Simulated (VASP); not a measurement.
# Cr3Ga (Pm-3n) in VASP: single point with r2SCAN

Aim: the single point of Cr3Ga with r2SCAN.

Program: VASP 6.6.1. These are calculated values, not measurements. Logs are shortened: lines on timing, memory, paths and dates and some standing lists are left out, and cuts for length are marked.

## Step 1: The cell of the first run

Symmetry: Pm-3n, No. 223, cubic system. The conventional cell has a = 4.678 Å, b = 4.678 Å, c = 4.678 Å, α = 90.00°, β = 90.00°, γ = 90.00°. Cr (site symmetry -4m2) has 10 Cr at 2.34 to 2.86 Å and 4 Ga at 2.62 Å within 3.1 Å. Within 3.4 Å of Ga (site symmetry m-3) lie 12 Cr at 2.62 Å.

## Step 2: Single point, r2SCAN

Contents of POSCAR:

```
Cr3Ga
1.0
    4.6781180000      0.0000000000      0.0000000000
    0.0000000000      4.6781180000      0.0000000000
    0.0000000000      0.0000000000      4.6781180000
Cr Ga
6 2
Direct
    0.2500000000      0.0000000000      0.5000000000
    0.5000000000      0.7500000000      0.0000000000
    0.7500000000      0.0000000000      0.5000000000
    0.5000000000      0.2500000000      0.0000000000
    0.0000000000      0.5000000000      0.7500000000
    0.0000000000      0.5000000000      0.2500000000
    0.0000000000      0.0000000000      0.0000000000
    0.5000000000      0.5000000000      0.5000000000
```

Contents of INCAR.step1:

```
SYSTEM = Cr3Ga
ALGO = Normal
EDIFF = 1E-4
ENCUT = 520
GGA = PE
ISMEAR = -1
LASPH = .TRUE.
LCHARG = .FALSE.
LREAL = .FALSE.
LWAVE = .TRUE.
NBANDS = 59
NELM = 80
PREC = Accurate
SIGMA = 0.0428
```

Contents of INCAR.step2:

```
SYSTEM = Cr3Ga
ALGO = Normal
EDIFF = 1E-7
ENCUT = 520
ISIF = 2
ISMEAR = -1
ISTART = 1
LASPH = .TRUE.
LCHARG = .FALSE.
LMIXTAU = .TRUE.
LREAL = .FALSE.
LWAVE = .FALSE.
METAGGA = R2SCAN
NBANDS = 59
NELM = 80
PREC = Accurate
SIGMA = 0.0428
```

Contents of KPOINTS:

```
k-points
0
G
  7 7 7
  0 0 0
```

Potentials or basis: VASP PAW PBE potentials, release 64 (Cr_pv, Ga_d).

Command:

```console
> cat potpaw_PBE.64/Cr_pv/POTCAR potpaw_PBE.64/Ga_d/POTCAR > POTCAR
> cp INCAR.step1 INCAR
> mpirun -np 1 vasp_std > vasp.out
> cp INCAR.step2 INCAR
> mpirun -np 1 vasp_std > vasp.out
```

OUTCAR:

```text
SYSTEM = Cr3Ga
   EDIFF = 1E-7
   ENCUT = 520
   ISIF = 2
   ISMEAR = -1
   ISTART = 1
   LASPH = .TRUE.
   LREAL = .FALSE.
   METAGGA = R2SCAN
   NELM = 80
   PREC = Accurate

 ion  position               nearest neighbor table
   1  0.250  0.000  0.500-   3 2.34   3 2.34   8 2.62   7 2.62   8 2.62   7 2.62   4 2.86   2 2.86
                             4 2.86   2 2.86   5 2.86   6 2.86   6 2.86   5 2.86
   2  0.500  0.750  0.000-   4 2.34   4 2.34   8 2.62   8 2.62   7 2.62   7 2.62   3 2.86   3 2.86
                             1 2.86   1 2.86   6 2.86   5 2.86   6 2.86   5 2.86
   3  0.750  0.000  0.500-   1 2.34   1 2.34   8 2.62   7 2.62   8 2.62   7 2.62   4 2.86   2 2.86
                             4 2.86   2 2.86   5 2.86   6 2.86   6 2.86   5 2.86
   4  0.500  0.250  0.000-   2 2.34   2 2.34   8 2.62   8 2.62   7 2.62   7 2.62   3 2.86   1 2.86
                             3 2.86   1 2.86   6 2.86   5 2.86   6 2.86   5 2.86
   5  0.000  0.500  0.750-   6 2.34   6 2.34   8 2.62   7 2.62   7 2.62   8 2.62   3 2.86   4 2.86
                             1 2.86   3 2.86   1 2.86   2 2.86   4 2.86   2 2.86
   6  0.000  0.500  0.250-   5 2.34   5 2.34   8 2.62   7 2.62   7 2.62   8 2.62   3 2.86   4 2.86
                             1 2.86   3 2.86   1 2.86   2 2.86   4 2.86   2 2.86
   7  0.000  0.000  0.000-   1 2.62   2 2.62   3 2.62   4 2.62   5 2.62   6 2.62   1 2.62   3 2.62
                             5 2.62   6 2.62   2 2.62   4 2.62
   8  0.500  0.500  0.500-   1 2.62   2 2.62   3 2.62   4 2.62   5 2.62   6 2.62   2 2.62   4 2.62
                             1 2.62   3 2.62   5 2.62   6 2.62

  LATTYP: Found a simple cubic cell.
 ALAT       =     4.6781180000

  Lattice vectors:

 A1 = (   4.6781180000,   0.0000000000,   0.0000000000)
 A2 = (   0.0000000000,   4.6781180000,   0.0000000000)
 A3 = (   0.0000000000,   0.0000000000,   4.6781180000)

Analysis of symmetry for initial positions (statically):
=====================================================================
 Subroutine PRICEL returns:
 Original cell was already a primitive cell.

 Routine SETGRP: Setting up the symmetry group for a
 simple cubic supercell.

 Subroutine GETGRP returns: Found 48 space group operations
 (whereof 24 operations were pure point group operations)
 out of a pool of 48 trial point group operations.

The static configuration has the point symmetry T_h .
 The point group associated with its full space group is O_h .

Analysis of symmetry for dynamics (positions and initial velocities):
=====================================================================
 Subroutine PRICEL returns:
 Original cell was already a primitive cell.

 Routine SETGRP: Setting up the symmetry group for a
 simple cubic supercell.

 Subroutine GETGRP returns: Found 48 space group operations
 (whereof 24 operations were pure point group operations)
 out of a pool of 48 trial point group operations.

The dynamic configuration has the point symmetry T_h .
 The point group associated with its full space group is O_h .

 Subroutine INISYM returns: Found 48 space group operations
 (whereof 24 operations are pure point group operations),
 and found     1 'primitive' translations

----------------------------------------------------------------------------------------

                                     Primitive cell

  volume of cell :     102.3796

  direct lattice vectors                    reciprocal lattice vectors
     4.678118000  0.000000000  0.000000000     0.213761175  0.000000000  0.000000000
     0.000000000  4.678118000  0.000000000     0.000000000  0.213761175  0.000000000
     0.000000000  0.000000000  4.678118000     0.000000000  0.000000000  0.213761175

  length of vectors
     4.678118000  4.678118000  4.678118000     0.213761175  0.213761175  0.213761175

  position of ions in fractional coordinates (direct lattice)
     0.250000000  0.000000000  0.500000000
     0.500000000  0.750000000  0.000000000
     0.750000000  0.000000000  0.500000000
     0.500000000  0.250000000  0.000000000
     0.000000000  0.500000000  0.750000000
     0.000000000  0.500000000  0.250000000
     0.000000000  0.000000000  0.000000000
     0.500000000  0.500000000  0.500000000

  ion indices of the primitive-cell ions
   primitive index   ion index
                 1           1
                 2           2
                 3           3
                 4           4
                 5           5
                 6           6
                 7           7
                 8           8

----------------------------------------------------------------------------------------

 KPOINTS: k-points

Automatic generation of k-mesh.
 Grid dimensions read from file:
 generate k-points for:    7    7    7

 Generating k-lattice:

  Cartesian coordinates                     Fractional coordinates (reciprocal lattice)
     0.030537311  0.000000000  0.000000000     0.142857143  0.000000000  0.000000000
     0.000000000  0.030537311  0.000000000     0.000000000  0.142857143  0.000000000
     0.000000000  0.000000000  0.030537311     0.000000000  0.000000000  0.142857143

  Length of vectors
     0.030537311  0.030537311  0.030537311

  Shift w.r.t. Gamma in fractional coordinates (k-lattice)
     0.000000000  0.000000000  0.000000000

 Subroutine IBZKPT returns following result:
 ===========================================

 Found     20 irreducible k-points:

 Following reciprocal coordinates:
            Coordinates               Weight
  0.000000  0.000000  0.000000      1.000000
  0.142857  0.000000  0.000000      6.000000
  0.285714  0.000000  0.000000      6.000000
  0.428571  0.000000  0.000000      6.000000
  0.142857  0.142857  0.000000     12.000000
  0.285714  0.142857  0.000000     24.000000
[... 12 lines left out ...]
  0.428571  0.428571  0.285714     24.000000
  0.428571  0.428571  0.428571      8.000000
   k-points           NKPTS =     20   k-points in BZ     NKDIM =     20   number of bands    NBANDS=     59
   number of dos      NEDOS =    301   number of ions     NIONS =      8
   total plane-waves  NPLWV =  46656
   dimension x,y,z NGX =    36 NGY =   36 NGZ =   36
   dimension x,y,z NGXF=    72 NGYF=   72 NGZF=   72
   ions per type =               6   2
   NGX,Y,Z   is equivalent  to a cutoff of  12.79, 12.79, 12.79 a.u.
   NGXF,Y,Z  is equivalent  to a cutoff of  25.59, 25.59, 25.59 a.u.
 SYSTEM =  Cr3Ga
   PREC   = accura    normal or accurate (medium, high low for compatibility)
   ISTART =      1    job   : 0-new  1-cont  2-samecut
   ICHARG =      0    charge: 1-file 2-atom 10-const
   ISPIN  =      1    spin polarized calculation?
   LNONCOLLINEAR =      F non collinear calculations
   LSORBIT =      F    spin-orbit coupling
   LASPH  =      T    aspherical Exc in radial PAW
   ENCUT  =  520.0 eV  38.22 Ry    6.18 a.u.   8.70  8.70  8.70*2*pi/ulx,y,z
   NELM   =     80;   NELMIN=  2; NELMDL=  0     # of ELM steps
   EDIFF  = 0.1E-06   stopping-criterion for ELM
   LREAL  =      F    real-space projection
   EDIFFG = 0.1E-05   stopping-criterion for IOM
   NSW    =      0    number of steps for IOM
   IBRION =     -1    ionic relax: 0-MD 1-quasi-New 2-CG
   NFREE  =      0    steps in history (QN), initial steepest desc. (CG)
   ISIF   =      2    stress and relaxation
   ISYM   =      2    0-nonsym 1-usesym 2-fastsym
   POTIM  = 0.5000    time-step for ionic-motion
   TEBEG  =    0.0;   TEEND  =   0.0 temperature during run
   PSTRESS=    0.0 pullay stress
   NELECT =      98.0000    total number of electrons
   NUPDOWN=      -1.0000    fix difference up-down
   EMIN   =  10.00;   EMAX   =-10.00  energy-range for DOS
   EFERMI =   0.00;   METHOD = LEGACY
   ISMEAR =    -1;   SIGMA  =   0.04  broadening in eV -4-tet -1-fermi 0-gaus
   EFERMI_NEDOS =   21; number of points for ismear=-14 and -15
   IALGO  =     38    algorithm
   IMIX   =      4    mixing-type and parameters
     AMIX     =   0.40;   BMIX     =  1.00
     AMIX_MAG =   1.60;   BMIX_MAG =  1.00
  volume/ion in A,a.u.               =      12.80        86.36
  Fermi-wavevector in a.u.,A,eV,Ry     =   1.613413  3.048909 35.417368  2.603103
  Thomas-Fermi vector in A             =   2.708487
   LORBIT       =      0    0 simple, 1 ext, 2 COOP (PROOUT), +10 PAW based schemes
   METAGGA = R2SCAN    functional components
   LHFCALC =     F    Hartree Fock is set to
   AEXX    =    0.0000 exact exchange contribution
   IVDW    =     0    specifies the selected vdW correction
   LEPSILON=     F    determine dielectric tensor
   LRPA    =     F    only Hartree local field effects (RPA)
 non-spin polarized calculation
  energy-cutoff  :      520.00
  volume of cell :      102.38
 maximum number of plane-waves:      2777
 NGX is ok and might be reduce to    36
   NGX = 17   NGY = 17   NGZ = 17

 number of electron      97.9999975 magnetization

 Free energy of the ion-electron system (eV)
  ---------------------------------------------------
  ext. energy  EPLUGINS =         0.00000000
  ---------------------------------------------------
  free energy    TOTEN  =      -111.70849147 eV

  energy without entropy =     -111.67236263  energy(sigma->0) =     -111.69042705

 E-fermi :   9.3230     XC(G=0): -14.3607

 val. band max:        9.2955909862   @ k =   0.2857   0.2857   0.2857
 cond. band min:       9.3317525599   @ k =   0.4286   0.2857   0.0000
 fundamental gap:      0.0361615737
 Fermi energy:         9.3230173305

 k-point     1 :       0.0000    0.0000    0.0000
  band No.  band energies     occupation
      1     -35.9463      2.00000
      2     -35.9463      2.00000
      3     -35.8626      2.00000
      4     -35.4799      2.00000
      5     -35.4799      2.00000
      6     -35.4799      2.00000
[... 51 lines left out ...]
     58      11.0478      0.00000
     59      11.0478      0.00000

 k-point     2 :       0.1429    0.0000    0.0000
  band No.  band energies     occupation
      1     -35.9446      2.00000
      2     -35.9231      2.00000
      3     -35.8418      2.00000
      4     -35.4784      2.00000
      5     -35.4784      2.00000
      6     -35.4687      2.00000
[... 51 lines left out ...]
     58      11.0900      0.00000
     59      11.0981      0.00000

 k-point     3 :       0.2857    0.0000    0.0000
  band No.  band energies     occupation
      1     -35.9394      2.00000
      2     -35.9127      2.00000
      3     -35.7268      2.00000
      4     -35.4750      2.00000
      5     -35.4750      2.00000
      6     -35.4383      2.00000
[... 990 lines left out ...]
      5     -35.4272      2.00000
      6     -35.3999      2.00000
[... 51 lines left out ...]
     58      10.5741      0.00000
     59      10.6997      0.00000

 k-point    20 :       0.4286    0.4286    0.4286
  band No.  band energies     occupation
      1     -35.5552      2.00000
      2     -35.5551      2.00000
      3     -35.5461      2.00000
      4     -35.4351      2.00000
      5     -35.4350      2.00000
      6     -35.3798      2.00000
[... 51 lines left out ...]
     58      10.4108      0.00000
     59      10.6558      0.00000

------------------------ aborting loop because EDIFF is reached ----------------------------------------

  FORCE on cell =-STRESS in cart. coord.  units (eV):
  Direction    XX          YY          ZZ          XY          YZ          ZX
  --------------------------------------------------------------------------------------
  -------------------------------------------------------------------------------------
  Total      -10.0447471    -10.0447471    -10.0447471      0.0000000      0.0000000     -0.0000000
  in kB     -157.1940391   -157.1940391   -157.1940391      0.0000000      0.0000000     -0.0000000
  external PRESSURE =    -157.1940391 kB  Pullay stress =       0.0000000 kB

 VOLUME and BASIS-vectors are now :
 -----------------------------------------------------------------------------
  energy-cutoff  :      520.00
  volume of cell :      102.38
      direct lattice vectors                 reciprocal lattice vectors
     4.678118000  0.000000000  0.000000000     0.213761175  0.000000000  0.000000000
     0.000000000  4.678118000  0.000000000     0.000000000  0.213761175  0.000000000
     0.000000000  0.000000000  4.678118000     0.000000000  0.000000000  0.213761175

 POSITION                                       TOTAL-FORCE (eV/Angst)
 -----------------------------------------------------------------------------------
      1.16953      0.00000      2.33906        -0.000000      0.000000     -0.000000
      2.33906      3.50859      0.00000         0.000000      0.000000     -0.000000
      3.50859      0.00000      2.33906         0.000000     -0.000000      0.000000
      2.33906      1.16953      0.00000         0.000000      0.000000      0.000000
      0.00000      2.33906      3.50859        -0.000000     -0.000000     -0.000000
      0.00000      2.33906      1.16953        -0.000000      0.000000      0.000000
      0.00000      0.00000      0.00000         0.000000      0.000000      0.000000
      2.33906      2.33906      2.33906         0.000000      0.000000      0.000000
 -----------------------------------------------------------------------------------
    total drift:                                0.000000      0.000000     -0.000000

  FREE ENERGIE OF THE ION-ELECTRON SYSTEM (eV)
  ---------------------------------------------------
  free  energy   TOTEN  =      -111.7084914702 eV

  energy  without entropy=     -111.6723626281  energy(sigma->0) =     -111.69042705
```

It took 14 min on 1 thread of Intel Xeon Platinum 8375C at 2.90GHz (Ice Lake), shared host; peak memory 0.27 GiB.

What came out:

- Free energy: -111.7085 eV
- Pressure: -15.7 GPa
- Band gap on the k mesh: zero (bands 49 and 50 overlap by 1.35 eV)

Caveat: the cell stands under tension; the PAW data sets were made with another functional, which shifts forces and pressure a little; the run has no spin polarisation. Spin polarisation is off, so any magnetic state and its effect on volume and gap are missing.

The gap in the log of VASP goes by the Fermi energy; the results here count the filled bands.